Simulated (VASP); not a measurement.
# CdPbS2 (P4/mmm) in VASP: a series of runs

The runs below take CdPbS2 through single point, with PBEsol.

All numbers are computed with VASP 6.6.1; they aren't measurements. Logs are shortened: lines on timing, memory, paths and dates and some standing lists are left out, and cuts for length are marked.

### 1 The cell of the first run

It takes space group P4/mmm (No. 123, tetragonal). The conventional cell has a = 3.958 Å, b = 3.958 Å, c = 5.692 Å, α = 90.00°, β = 90.00°, γ = 90.00°. Cd (site symmetry 4/mmm) has 6 S at 2.80 to 2.85 Å within 3.7 Å. Within 3.7 Å of Pb (site symmetry 4/mmm) lie 6 S at 2.80 to 2.85 Å. Within 3.7 Å of S (site symmetry 4/mmm) lie 4 Pb at 2.80 Å and 2 Cd at 2.85 Å. Within 3.7 Å of S (site symmetry 4/mmm) lie 4 Cd at 2.80 Å and 2 Pb at 2.85 Å.

### 2 Single point, PBEsol (strained)

The input, INCAR:

```
PREC = Accurate
ENCUT = 520
EDIFF = 1E-7
ISMEAR = 0
SIGMA = 0.1
LREAL = False
LASPH = True
NELM = 60
ALGO = Normal
ISIF = 2
LWAVE = False
LCHARG = False
GGA = PS
NBANDS = 27
```

The input, KPOINTS:

```
regular mesh
0
Gamma
  10 10 8
```

The input, POSCAR:

```
CdPbS2
1.0
    3.9578272171      0.0000000000      0.0000000000
    0.0000000000      3.9578272171      0.0000000000
    0.0000000000      0.0000000000      5.6919235864
Cd Pb S
1 1 2
Direct
    0.0000000000      0.0000000000      0.0000000000
    0.5000000000      0.5000000000      0.5000000000
    0.0000000000      0.0000000000      0.5000000000
    0.5000000000      0.5000000000      0.0000000000
```

Potentials or basis: VASP PAW PBE potentials, release 64 (Cd, Pb_d, S).

Launch:

```
cat potpaw_PBE.64/Cd/POTCAR potpaw_PBE.64/Pb_d/POTCAR potpaw_PBE.64/S/POTCAR > POTCAR
mpirun -np 1 vasp_std > vasp.out
```

OUTCAR:

```text
PREC = Accurate
   ENCUT = 520
   EDIFF = 1E-7
   ISMEAR = 0
   LREAL = False
   LASPH = True
   NELM = 60
   ISIF = 2
   GGA = PS

 ion  position               nearest neighbor table
   1  0.000  0.000  0.000-   4 2.80   4 2.80   4 2.80   4 2.80   3 2.85   3 2.85
   2  0.500  0.500  0.500-   3 2.80   3 2.80   3 2.80   3 2.80   4 2.85   4 2.85
   3  0.000  0.000  0.500-   2 2.80   2 2.80   2 2.80   2 2.80   1 2.85   1 2.85
   4  0.500  0.500  0.000-   1 2.80   1 2.80   1 2.80   1 2.80   2 2.85   2 2.85

  LATTYP: Found a simple tetragonal cell.
 ALAT       =     3.9578272171
 C/A-ratio  =     1.4381435253

  Lattice vectors:

 A1 = (   3.9578272171,   0.0000000000,   0.0000000000)
 A2 = (   0.0000000000,   3.9578272171,   0.0000000000)
 A3 = (   0.0000000000,   0.0000000000,   5.6919235864)

Analysis of symmetry for initial positions (statically):
=====================================================================
 Subroutine PRICEL returns:
 Original cell was already a primitive cell.

 Routine SETGRP: Setting up the symmetry group for a
 simple tetragonal supercell.

 Subroutine GETGRP returns: Found 16 space group operations
 (whereof 16 operations were pure point group operations)
 out of a pool of 16 trial point group operations.

The static configuration has the point symmetry D_4h.

Analysis of symmetry for dynamics (positions and initial velocities):
=====================================================================
 Subroutine PRICEL returns:
 Original cell was already a primitive cell.

 Routine SETGRP: Setting up the symmetry group for a
 simple tetragonal supercell.

 Subroutine GETGRP returns: Found 16 space group operations
 (whereof 16 operations were pure point group operations)
 out of a pool of 16 trial point group operations.

The dynamic configuration has the point symmetry D_4h.

 Subroutine INISYM returns: Found 16 space group operations
 (whereof 16 operations are pure point group operations),
 and found     1 'primitive' translations

----------------------------------------------------------------------------------------

                                     Primitive cell

  volume of cell :      89.1605

  direct lattice vectors                    reciprocal lattice vectors
     3.957827217  0.000000000  0.000000000     0.252663885  0.000000000  0.000000000
[... 82 lines left out ...]
   ISTART =      0    job   : 0-new  1-cont  2-samecut
   ICHARG =      2    charge: 1-file 2-atom 10-const
   ISPIN  =      1    spin polarized calculation?
   LNONCOLLINEAR =      F non collinear calculations
   LSORBIT =      F    spin-orbit coupling
   LASPH  =      T    aspherical Exc in radial PAW
   ENCUT  =  520.0 eV  38.22 Ry    6.18 a.u.   7.36  7.36 10.58*2*pi/ulx,y,z
   NELM   =     60;   NELMIN=  2; NELMDL= -5     # of ELM steps
   EDIFF  = 0.1E-06   stopping-criterion for ELM
   LREAL  =      F    real-space projection
   EDIFFG = 0.1E-05   stopping-criterion for IOM
   NSW    =      0    number of steps for IOM
   IBRION =     -1    ionic relax: 0-MD 1-quasi-New 2-CG
   NFREE  =      0    steps in history (QN), initial steepest desc. (CG)
   ISIF   =      2    stress and relaxation
   ISYM   =      2    0-nonsym 1-usesym 2-fastsym
   POTIM  = 0.5000    time-step for ionic-motion
   TEBEG  =    0.0;   TEEND  =   0.0 temperature during run
   PSTRESS=    0.0 pullay stress
   NELECT =      38.0000    total number of electrons
   NUPDOWN=      -1.0000    fix difference up-down
   EMIN   =  10.00;   EMAX   =-10.00  energy-range for DOS
   EFERMI =   0.00;   METHOD = LEGACY
   ISMEAR =     0;   SIGMA  =   0.10  broadening in eV -4-tet -1-fermi 0-gaus
   EFERMI_NEDOS =   21; number of points for ismear=-14 and -15
   IALGO  =     38    algorithm
   IMIX   =      4    mixing-type and parameters
     AMIX     =   0.40;   BMIX     =  1.00
     AMIX_MAG =   1.60;   BMIX_MAG =  1.00
  volume/ion in A,a.u.               =      22.29       150.42
  Fermi-wavevector in a.u.,A,eV,Ry     =   1.232003  2.328148 20.651352  1.517832
  Thomas-Fermi vector in A             =   2.366790
   LORBIT       =      0    0 simple, 1 ext, 2 COOP (PROOUT), +10 PAW based schemes
   GGA     = PS    functional components
   LHFCALC =     F    Hartree Fock is set to
   AEXX    =    0.0000 exact exchange contribution
   IVDW    =     0    specifies the selected vdW correction
   LEPSILON=     F    determine dielectric tensor
   LRPA    =     F    only Hartree local field effects (RPA)
 non-spin polarized calculation
 Gauss-broadening in eV      SIGMA  =   0.10
  energy-cutoff  :      520.00
  volume of cell :       89.16
 maximum number of plane-waves:      2429
 NGX is ok and might be reduce to    30
   NGX = 15   NGY = 15   NGZ = 21

 number of electron      38.0000004 magnetization

 Free energy of the ion-electron system (eV)
  ---------------------------------------------------
  ext. energy  EPLUGINS =         0.00000000
  ---------------------------------------------------
  free energy    TOTEN  =       -15.81963878 eV

  energy without entropy =      -15.81715967  energy(sigma->0) =      -15.81839922

 E-fermi :   5.2596     XC(G=0): -10.4176

 val. band max:        5.2410715218   @ k =   0.5000   0.0000   0.0000
 cond. band min:       5.2653569632   @ k =   0.1000   0.0000   0.1250
 fundamental gap:      0.0242854414
 Fermi energy:         5.2595824858

 k-point     1 :       0.0000    0.0000    0.0000
  band No.  band energies     occupation
      1     -11.4996      2.00000
      2     -11.3592      2.00000
      3     -11.3005      2.00000
      4     -11.2690      2.00000
      5     -11.2690      2.00000
      6      -8.8542      2.00000
[... 709 lines left out ...]
     26      12.4675      0.00000
     27      12.6034      0.00000

 [... further k-points ...]
[... 5 lines left out ...]
  --------------------------------------------------------------------------------------
  -------------------------------------------------------------------------------------
  Total        1.3009780      1.3009780      0.0014241      0.0000000      0.0000000      0.0000000
  in kB       23.3780239     23.3780239      0.0255904      0.0000000      0.0000000      0.0000000
  external PRESSURE =      15.5938794 kB  Pullay stress =       0.0000000 kB

 VOLUME and BASIS-vectors are now :
 -----------------------------------------------------------------------------
  energy-cutoff  :      520.00
  volume of cell :       89.16
      direct lattice vectors                 reciprocal lattice vectors
     3.957827217  0.000000000  0.000000000     0.252663885  0.000000000  0.000000000
     0.000000000  3.957827217  0.000000000     0.000000000  0.252663885  0.000000000
     0.000000000  0.000000000  5.691923586     0.000000000  0.000000000  0.175687531

 POSITION                                       TOTAL-FORCE (eV/Angst)
 -----------------------------------------------------------------------------------
      0.00000      0.00000      0.00000         0.000000      0.000000      0.000000
      1.97891      1.97891      2.84596         0.000000      0.000000      0.000000
      0.00000      0.00000      2.84596         0.000000      0.000000      0.000000
      1.97891      1.97891      0.00000         0.000000      0.000000      0.000000
 -----------------------------------------------------------------------------------
    total drift:                                0.000000      0.000000      0.000000

  FREE ENERGIE OF THE ION-ELECTRON SYSTEM (eV)
  ---------------------------------------------------
  free  energy   TOTEN  =       -15.8196387816 eV

  energy  without entropy=      -15.8171596667  energy(sigma->0) =      -15.81839922
```

Wall time 96 s (1 thread of Intel Xeon 6975P-C (Granite Rapids), shared host); peak memory 0.37 GiB.

What came out:

- Free energy: -15.8196 eV
- Pressure: 1.6 GPa
- Band gap on the k mesh: zero (bands 19 and 20 overlap by 1.87 eV)

Levels at points of the mesh, in eV from the Fermi level:
| k point | band 16 | band 17 | band 18 | band 19 | band 20 | band 21 | band 22 | band 23 |
| --- | --- | --- | --- | --- | --- | --- | --- | --- |
| (0.00, 0.00, 0.00) | -3.59 | -2.05 | -2.05 | -2.01 | -0.88 | 4.17 | 6.39 | 6.67 |
| (0.50, 0.00, 0.00) | -3.45 | -1.91 | -1.37 | -0.02 | 1.35 | 2.77 | 3.54 | 3.55 |
| (0.50, 0.50, 0.00) | -3.78 | -3.49 | -3.49 | -3.12 | -1.08 | 4.17 | 4.17 | 6.65 |
| (0.00, 0.00, 0.50) | -3.19 | -2.46 | -2.46 | -1.34 | 0.96 | 3.20 | 4.71 | 4.82 |
| (0.50, 0.00, 0.50) | -1.80 | -1.31 | -1.20 | 0.79 | 0.94 | 1.06 | 2.19 | 3.45 |
| (0.50, 0.50, 0.50) | -4.19 | -4.19 | -3.84 | -0.76 | 1.72 | 2.59 | 5.05 | 5.45 |

Caveat: the cell differs from its parent crystal (strained); the PAW data sets were made with another functional, which shifts forces and pressure a little; spin-orbit coupling is left out, which moves the levels of the heavy elements.

[end of part 1 of 4]

The gap in the log of VASP goes by the Fermi energy; the results here count the filled bands.